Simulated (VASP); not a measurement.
# HfSc (P-6m2) in VASP: vibrations by perturbation theory with PBEsol

Aim: the vibrations by perturbation theory of HfSc with PBEsol.

All numbers are computed with VASP 6.6.1; they aren't measurements. Logs are shortened: lines on timing, memory, paths and dates and some standing lists are left out, and cuts for length are marked.

### Step 1. The cell of the first run

Symmetry: P-6m2, No. 187, hexagonal system. Conventional cell: a = 3.196 Å, b = 3.196 Å, c = 5.027 Å, α = 90.00°, β = 90.00°, γ = 120.00°. Within 4.1 Å of Hf (site symmetry -6m2) lie 6 Sc at 3.12 Å and 6 Hf at 3.20 Å. Within 4.1 Å of Sc (site symmetry -6m2) lie 6 Hf at 3.12 Å and 6 Sc at 3.20 Å.

### Step 2. Vibrations by perturbation theory, PBEsol

INCAR reads:

```
PREC = Accurate
ENCUT = 520
EDIFF = 1E-8
ISMEAR = 1
SIGMA = 0.2
LREAL = F
LASPH = T
NELM = 100
ALGO = Fast
ISIF = 2
LWAVE = F
LCHARG = T
GGA = PS
NBANDS = 18
IBRION = 8
NSW = 1
```

KPOINTS reads:

```
Automatic mesh
0
Gamma
  12 12 8
```

POSCAR reads:

```
HfSc
1.0
    3.1964452769      0.0000000000      0.0000000000
   -1.5982226385      2.7682028116      0.0000000000
    0.0000000000      0.0000000000      5.0266663913
Hf Sc
1 1
Direct
    0.6666666667      0.3333333333      0.5000000000
    0.3333333333      0.6666666667      0.0000000000
```

Potentials or basis: VASP PAW PBE potentials, release 64 (Hf_pv, Sc_sv).

Started as:

```console
cat potpaw_PBE.64/Hf_pv/POTCAR potpaw_PBE.64/Sc_sv/POTCAR > POTCAR
mpirun -np 1 vasp_std > vasp.out
```

OUTCAR:

```text
PREC = Accurate
   ENCUT = 520
   EDIFF = 1E-8
   ISMEAR = 1
   LREAL = F
   LASPH = T
   NELM = 100
   ISIF = 2
   GGA = PS
   IBRION = 8
   NSW = 1

 ion  position               nearest neighbor table
   1  0.667  0.333  0.500-   2 3.12   2 3.12   2 3.12   2 3.12   2 3.12   2 3.12
   2  0.333  0.667  0.000-   1 3.12   1 3.12   1 3.12   1 3.12   1 3.12   1 3.12

  LATTYP: Found a hexagonal cell.
 ALAT       =     3.1964452769
 C/A-ratio  =     1.5725801495

  Lattice vectors:

 A1 = (   3.1964452769,   0.0000000000,   0.0000000000)
 A2 = (  -1.5982226385,   2.7682028116,   0.0000000000)
 A3 = (   0.0000000000,   0.0000000000,   5.0266663913)

Analysis of symmetry for initial positions (statically):
=====================================================================
 Subroutine PRICEL returns:
 Original cell was already a primitive cell.

 Routine SETGRP: Setting up the symmetry group for a
 hexagonal supercell.

 Subroutine GETGRP returns: Found 12 space group operations
 (whereof 12 operations were pure point group operations)
 out of a pool of 24 trial point group operations.

The static configuration has the point symmetry D_3h.

Analysis of symmetry for dynamics (positions and initial velocities):
=====================================================================
 Subroutine PRICEL returns:
 Original cell was already a primitive cell.

 Routine SETGRP: Setting up the symmetry group for a
 hexagonal supercell.

 Subroutine GETGRP returns: Found 12 space group operations
 (whereof 12 operations were pure point group operations)
 out of a pool of 24 trial point group operations.

The dynamic configuration has the point symmetry D_3h.

 Subroutine INISYM returns: Found 12 space group operations
 (whereof 12 operations are pure point group operations),
 and found     1 'primitive' translations

----------------------------------------------------------------------------------------

                                     Primitive cell

[... 664 lines left out ...]

 VOLUME and BASIS-vectors are now :
 -----------------------------------------------------------------------------
  energy-cutoff  :      520.00
  volume of cell :       44.48
      direct lattice vectors                 reciprocal lattice vectors
     3.196445277  0.000000000  0.000000000     0.312847527  0.180622604  0.000000000
    -1.598222639  2.768202812  0.000000000     0.000000000  0.361245208  0.000000000
     0.000000000  0.000000000  5.026666391     0.000000000  0.000000000  0.198939003

 POSITION                                       TOTAL-FORCE (eV/Angst)
 -----------------------------------------------------------------------------------
      1.59822      0.92273      2.51333         0.000000     -0.000000      0.000000
     -0.00000      1.84547      0.00000        -0.000000      0.000000      0.000000
 -----------------------------------------------------------------------------------
    total drift:                                0.000000     -0.000000     -0.000000

  FREE ENERGIE OF THE ION-ELECTRON SYSTEM (eV)
  ---------------------------------------------------
  free  energy   TOTEN  =       -17.0748630107 eV

  energy  without entropy=      -17.0714069578  energy(sigma->0) =      -17.07371099

[... ionic steps 2 to 3 ...]

--------------------------------------- Ionic step        4  -------------------------------------------

------------------------ aborting loop because EDIFF is reached ----------------------------------------
[... 11 lines left out ...]
[... ionic steps 8 to 8 ...]

--------------------------------------- Ionic step        9  -------------------------------------------

 Free energy of the ion-electron system (eV)
  ---------------------------------------------------
  ---------------------------------------------------
  free energy    TOTEN  =        -0.81015768 eV

  energy without entropy =       -0.81015768

------------------------ aborting loop because EDIFF is reached ----------------------------------------

 INTERNAL STRAIN TENSOR  FOR ION    2  DIRECTION 3   (eV/Angst):
 -----------------------------------------------------------------------------
     0.01035 -0.00000  0.00000
    -0.00000  0.01035 -0.00000
    -0.00000  0.00000 -0.02352

 INTERNAL STRAIN TENSOR FOR ION    2 for displacements in x,y,z  (eV/Angst):
          X           Y           Z          XY          YZ          ZX
  --------------------------------------------------------------------------------
  x     0.00000    -0.00000     0.00000    -1.60184     0.00000     0.00000
  y    -1.60184     1.60184     0.00000    -0.00000     0.00000     0.00000
  z     0.00000     0.00000     0.00000     0.00000    -0.00000    -0.00000

 SECOND DERIVATIVES (NOT SYMMETRIZED)
 ------------------------------------
               1X          1Y          1Z          2X          2Y          2Z
  1X    -1.732270    0.000000    0.000000    1.732270   -0.000000    0.000000
  1Y     0.000000   -1.732270    0.000000   -0.000000    1.732270    0.000000
  1Z     0.000000    0.000000   -3.925516   -0.000000    0.000000    3.925516
  2X     1.682166   -0.000000    0.000000   -1.682166    0.000000    0.000000
  2Y    -0.000000    1.682166    0.000000    0.000000   -1.682166    0.000000
  2Z     0.000000    0.000000    3.934468    0.000000   -0.000000   -3.934468

 Eigenvectors and eigenvalues of the dynamical matrix
 ----------------------------------------------------

   1 f  =    5.173446 THz    32.505717 2PiTHz  172.567571 cm-1    21.395642 meV
             X         Y         Z           dx          dy          dz
      1.598223  0.922734  2.513333     0.000000   -0.000000   -0.448139
     -0.000000  1.845469  0.000000     0.000000    0.000000    0.893964
[... 21 lines left out ...]
   6 f/i=    0.020140 THz     0.126545 2PiTHz    0.671809 cm-1     0.083294 meV
             X         Y         Z           dx          dy          dz
      1.598223  0.922734  2.513333    -0.678060    0.578154    0.000000
     -0.000000  1.845469  0.000000    -0.345347    0.294463    0.000000

--------------------------------------------------------------------------------------------------------

 ELASTIC MODULI CONTR FROM IONIC RELAXATION (kBar)
 Direction    XX          YY          ZZ          XY          YZ          ZX
 --------------------------------------------------------------------------------
 XX         -58.7073     58.7073      0.0000      0.0000      0.0000     -0.0000
 YY          58.7073    -58.7073     -0.0000      0.0000     -0.0000      0.0000
 ZZ           0.0000     -0.0000     -0.0000      0.0000     -0.0000      0.0000
 XY           0.0000      0.0000      0.0000    -58.7073      0.0000     -0.0000
 YZ           0.0000     -0.0000     -0.0000      0.0000     -0.0000     -0.0000
 ZX          -0.0000      0.0000      0.0000     -0.0000     -0.0000     -0.0000
 --------------------------------------------------------------------------------
```

OSZICAR:

```text
N       E                     dE             d eps       ncg     rms          rms(c)
DAV:   1     0.185537939531E+03    0.18554E+03   -0.10934E+04  3444   0.116E+03
DAV:   2    -0.998113490790E+01   -0.19552E+03   -0.19248E+03  3468   0.387E+02
DAV:   3    -0.180664797767E+02   -0.80853E+01   -0.78611E+01  5044   0.793E+01
DAV:   4    -0.182825115328E+02   -0.21603E+00   -0.21394E+00  5140   0.128E+01
[... 117 lines left out ...]
RMM:  23    -0.810157683196E+00   -0.13471E-08   -0.12113E-07 11906   0.132E-03    0.242E-06
RMM:  24    -0.810157683967E+00   -0.77149E-09   -0.11663E-07 11813   0.132E-03    0.135E-06
RMM:  25    -0.810157683453E+00    0.51406E-09   -0.10605E-07 12087   0.132E-03    0.104E-06
RMM:  26    -0.810157682725E+00    0.72795E-09   -0.89130E-08 12003   0.132E-03    0.655E-07
 Linear response finished
```

stdout:

```text
POSCAR found type information on POSCAR HfSc
 POSCAR found :  2 types and       2 ions
 scaLAPACK will be used
 -----------------------------------------------------------------------------
|                                                                             |
|                                                                             |
|     You enforced a specific xc type in the INCAR file but a different       |
|     I HOPE YOU KNOW WHAT YOU ARE DOING!                                     |
|                                                                             |
 -----------------------------------------------------------------------------

 LDA part: xc-table for (Slater+PW92), standard interpolation
 POSCAR, INCAR and KPOINTS ok, starting setup
 FFT: planning ... GRIDC
 FFT: planning ... GRID_SOFT
 FFT: planning ... GRID
 WAVECAR not read
 entering main loop
 Linear response reoptimize wavefunctions to high precision
 Linear response DOF=           4
 Linear response progress:
 first order change of Fermi-energy   0.62953E-04
 force on displaced ion       1 direction 1 :  -1.732   0.001   0.000
 Linear response progress:
 first order change of Fermi-energy   0.83441E-03
 force on displaced ion       1 direction 3 :  -0.000   0.000  -3.926
 Linear response progress:
 first order change of Fermi-energy  -0.38678E-04
 force on displaced ion       2 direction 1 :  -1.682   0.000   0.000
 Linear response progress:
 first order change of Fermi-energy  -0.10175E-02
 force on displaced ion       2 direction 3 :   0.000  -0.000  -3.934
 Linear response finished
```

Run time: 17 min. Hardware: 1 thread of AMD EPYC 9R45 (Zen 5), shared host; peak memory 0.67 GiB.

What came out:

```
Highest phonon frequency at Γ : 173 cm⁻¹
```

Phonon frequencies in cm⁻¹ (negative: imaginary):
```
              q point          frequencies
(0.000, 0.000, 0.000)  -1 -1 0 113 113 173
```

Caveat: spin-orbit coupling is left out, which moves the levels of the heavy elements.
